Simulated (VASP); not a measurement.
# Hf7NO16 (a cell with a defect) in VASP: a series of runs, part 3 of 3

VASP 6.6.1.

## (5) Single point, PBE

The input, INCAR:

```
SYSTEM = Hf7NO16
PREC = Accurate
ENCUT = 520
EDIFF = 1E-6
ISMEAR = 0
SIGMA = 0.01
LREAL = .False.
LASPH = .True.
NELM = 120
ALGO = Normal
ISIF = 2
LWAVE = .False.
LCHARG = .False.
GGA = PE
NELECT = 170.0
NBANDS = 104
GGA_COMPAT = .False.
```

The input, KPOINTS:

```
Automatic mesh
0
Gamma
  1 1 1
  0.25 0.25 0.25
```

The input, POSCAR:

```
Hf7NO16
1.0
    0.0000000000      5.0697034800      5.1017273300
    5.2943205200      0.0000000000      5.1017273300
    5.2943205200      5.0697034800      0.0000000000
Hf N O
7 1 16
Direct
    0.2480682665     -0.0021475172      0.0309283375
    0.2751234890      0.4711200898      1.0073138630
    0.7969647057      0.9638629201      0.5000187524
    0.1923255010      0.0435466351      0.5134060545
    0.7364692118      0.5056720087     -0.0112098402
    0.2432766755      0.4837357086      0.4626815596
    0.7607913383      1.0160609263      0.9607184186
    0.5726573160      0.6385793411      0.4717312545
    0.0528644122      0.3366355411      0.0334829415
    0.5420881924      0.7830902512      0.5396873999
    0.4591321960      0.5042945174      0.6038710825
    0.9158630044      0.9696247461      0.1620257744
    0.1281874472      0.3833284010      0.3396592252
    0.6219567278      0.8684904531      0.8669386544
    0.3592902347      0.6432258113      0.1130910455
    0.8563176920      0.1373695313      0.6080578520
    0.1518643778      0.8521040919      0.3997108082
    0.6294656023      0.3533085111      0.9149882417
    0.4128714229      0.0812738429      0.1432854959
    0.9143138551      0.5932753953      0.6573412389
    0.2252085483      0.1462158905      0.7113323038
    0.6946074403      0.6432279011      0.2794159908
    0.0906491502      0.7834155853      0.8477308571
    0.5740833351      0.2598133730      0.3668635263
```

Launch:

```sh
$ cat potpaw_PBE.64/Hf_pv/POTCAR potpaw_PBE.64/N/POTCAR potpaw_PBE.64/O/POTCAR > POTCAR
$ mpirun -np 1 vasp_std > vasp.out
```

Run time: 3 min. Hardware: 1 thread of AMD EPYC 7R43 (Zen 3), shared host; peak memory 0.42 GiB.

Results (log left out):

| Quantity | Value |
| --- | --- |
| Free energy | -232.3663 eV |
| Largest force | 0.543 eV/Å |

Forces in eV/Å, atoms in the order of the input:
```
Hf   0.076  0.035  0.126
Hf  -0.066  0.052 -0.070
Hf   0.031 -0.017 -0.046
Hf   0.057 -0.253  0.065
Hf  -0.176  0.000 -0.135
Hf  -0.172  0.040 -0.211
Hf   0.022 -0.083  0.166
N    0.148  0.056 -0.007
O    0.079 -0.074  0.023
O    0.240  0.000  0.113
O    0.060 -0.083 -0.413
O    0.077  0.002 -0.075
O   -0.047  0.128 -0.043
O    0.010  0.118  0.020
O    0.056 -0.079  0.057
O   -0.041  0.152 -0.141
O   -0.040  0.075 -0.096
O    0.039  0.083 -0.030
O    0.005 -0.148  0.074
O    0.112 -0.049  0.175
O   -0.002  0.060 -0.095
O   -0.458 -0.087  0.278
O    0.020  0.092  0.027
O   -0.029 -0.020  0.236
```

Levels at points of the mesh, in eV from the Fermi level:
```tsv
k point	band 83	band 84	band 85	band 86	band 87	band 88
(0.25, 0.25, 0.25)	-0.45	-0.38	-0.15	1.56	3.99	4.33
```

Caveat: the k points lie up to 1.06 Å⁻¹ apart; the cell carries a net charge on a neutralising background, which shifts energy and pressure; the cell is charged against a uniform background, so pressure and absolute levels hang on convention; the standard files for N, O and F lose accuracy on very short bonds; spin-orbit coupling is left out, which moves the levels of the heavy elements.

## (6) Single point, LDA

The input, INCAR:

```
SYSTEM = Hf7NO16
  ALGO = Normal
  EDIFF = 1E-6
  ENCUT = 520
  GGA_COMPAT = .FALSE.
  ISIF = 2
  ISMEAR = -1
  LASPH = .TRUE.
  LCHARG = .FALSE.
  LREAL = .FALSE.
  LWAVE = .FALSE.
  NBANDS = 104
  NELECT = 172.0
  NELM = 120
  PREC = Accurate
  SIGMA = 0.01
```

KPOINTS is that of step 5.

The input, POSCAR:

```
Hf7NO16
1.0
    0.0000000000      5.0697034780      5.1017273329
    5.2943205230      0.0000000000      5.1017273329
    5.2943205230      5.0697034780      0.0000000000
Hf N O
7 1 16
Direct
    0.2550153471      0.0310290095      0.0121876811
    0.2910832622      0.4743938623      0.9951689829
    0.8141905499      0.9780179984      0.4828896014
    0.2080307455      0.0645072783      0.4855571505
    0.7402913663      0.5323739272     -0.0190737135
    0.2646052612      0.4892663149      0.4806515509
    0.7780846948      1.0282670805      0.9473047757
    0.5636862494      0.6365544967      0.4205874595
    0.0014488293      0.3062049416      0.1115920005
    0.5300955428      0.7462743380      0.5298161889
    0.3427628662      0.3544878908      0.7690434682
    0.9212750063      0.9621624727      0.1668960517
    0.1457541477      0.4006423766      0.3331833752
    0.6234304344      0.9000850081      0.8441825611
    0.3801927417      0.6606111634      0.1030899457
    0.8730487217      0.1466122980      0.5936695857
    0.1716852025      0.8562087239      0.3905545985
    0.6480025731      0.3661262465      0.9077291991
    0.4308342817      0.0897880942      0.1496911539
    0.9186751621      0.6166850177      0.6510892425
    0.1820483323      0.1285426307      0.7331251001
    0.7060150844      0.6738747924      0.2294035128
    0.0708429631      0.7651355145      0.8663716213
    0.5570188833      0.2457708623      0.3884500590
```

Potentials or basis: VASP PAW LDA potentials, release 64 (Hf_pv, N, O).

Launch:

```sh
$ cat potpaw_LDA.64/Hf_pv/POTCAR potpaw_LDA.64/N/POTCAR potpaw_LDA.64/O/POTCAR > POTCAR
$ mpirun -np 1 vasp_std > vasp.out
```

OUTCAR:

```text
SYSTEM = Hf7NO16
   EDIFF = 1E-6
   ENCUT = 520
   ISIF = 2
   ISMEAR = -1
   LASPH = .TRUE.
   LREAL = .FALSE.
   NELECT = 172.0
   NELM = 120
   PREC = Accurate

 ion  position               nearest neighbor table
   1  0.255  0.031  0.012-  21 2.03   9 2.13  15 2.23  14 2.24  19 2.24  17 2.27  11 2.28  12 2.29
                             2 3.33   3 3.36   4 3.45   7 3.55   6 3.58   5 3.63   6 3.66   7 3.70
   2  0.291  0.474  0.995-  23 2.00  13 2.04  11 2.06  18 2.13  19 2.30  15 2.32   9 2.51   4 3.28
                             1 3.33   5 3.41   7 3.44   6 3.53   6 3.81   5 3.82
   3  0.814  0.978  0.483-  24 2.01  16 2.07  12 2.10  17 2.13  20 2.16  14 2.21   9 2.80   4 3.20
                             1 3.36   5 3.42   6 3.46   7 3.48   5 3.82
   4  0.208  0.065  0.486-  16 2.00  21 2.01  13 2.02  17 2.14  19 2.15  10 2.36  23 2.58   3 3.20
                             7 3.28   2 3.28   6 3.32   1 3.45
[... 654 lines left out ...]
 VOLUME and BASIS-vectors are now :
 -----------------------------------------------------------------------------
  energy-cutoff  :      520.00
  volume of cell :      273.87
      direct lattice vectors                 reciprocal lattice vectors
     0.000000000  5.069703478  5.101727333    -0.094440825  0.098625098  0.098006022
     5.294320523  0.000000000  5.101727333     0.094440825 -0.098625098  0.098006022
     5.294320523  5.069703478  0.000000000     0.094440825  0.098625098 -0.098006022

 POSITION                                       TOTAL-FORCE (eV/Angst)
 -----------------------------------------------------------------------------------
      0.22880      1.35464      1.45932         0.161913     -0.097905      0.131886
      7.78034      6.52092      3.90526        -0.046762      0.083766     -0.322607
      7.73451      6.57581      9.14336         0.105846      0.152006      0.264374
      2.91222      3.51628      1.39041         0.164422     -0.258337      0.010222
      8.01190      8.72606      6.49279        -0.148837     -0.320698     -0.040805
      5.13506      3.77823      3.84605        -0.253055     -0.048592     -0.282176
[... 16 lines left out ...]
      8.63772      4.75140      4.26493         0.061541      0.159992      0.068282
      3.35777      4.79325      4.09561         0.114263      0.093356      0.125415
 -----------------------------------------------------------------------------------
    total drift:                                0.000102     -0.000198     -0.000562

  FREE ENERGIE OF THE ION-ELECTRON SYSTEM (eV)
  ---------------------------------------------------
  free  energy   TOTEN  =      -245.8616955107 eV

  energy  without entropy=     -245.8616955107  energy(sigma->0) =     -245.86169551
```

Run time: 3.5 min. Hardware: 1 thread of AMD EPYC 7R43 (Zen 3), shared host; peak memory 0.34 GiB.

Results:

```yaml
Free_energy: -245.8617 eV
Largest_force: 0.623 eV/Å
```

Forces in eV/Å, atoms in the order of the input:
```
Hf   0.162 -0.098  0.132
Hf  -0.047  0.084 -0.323
Hf   0.106  0.152  0.264
Hf   0.164 -0.258  0.010
Hf  -0.149 -0.321 -0.041
Hf  -0.253 -0.049 -0.282
Hf  -0.138  0.029  0.173
N    0.176 -0.103  0.215
O   -0.197 -0.136  0.056
O   -0.185 -0.396 -0.180
O    0.296 -0.130 -0.107
O    0.226 -0.173  0.006
O   -0.414  0.426  0.189
O   -0.041  0.225  0.019
O   -0.037  0.091  0.027
O   -0.300  0.387 -0.289
O    0.096 -0.095  0.044
O    0.220  0.247 -0.202
O    0.110 -0.281 -0.059
O    0.278  0.165  0.158
O   -0.173  0.185  0.027
O   -0.075 -0.205 -0.032
O    0.062  0.160  0.068
O    0.114  0.093  0.125
```

Caveat: the k points lie up to 1.06 Å⁻¹ apart; the cell carries a net charge on a neutralising background, which shifts energy and pressure; the cell is charged against a uniform background, so pressure and absolute levels hang on convention; the standard files for N, O and F lose accuracy on very short bonds; spin-orbit coupling is left out, which moves the levels of the heavy elements.
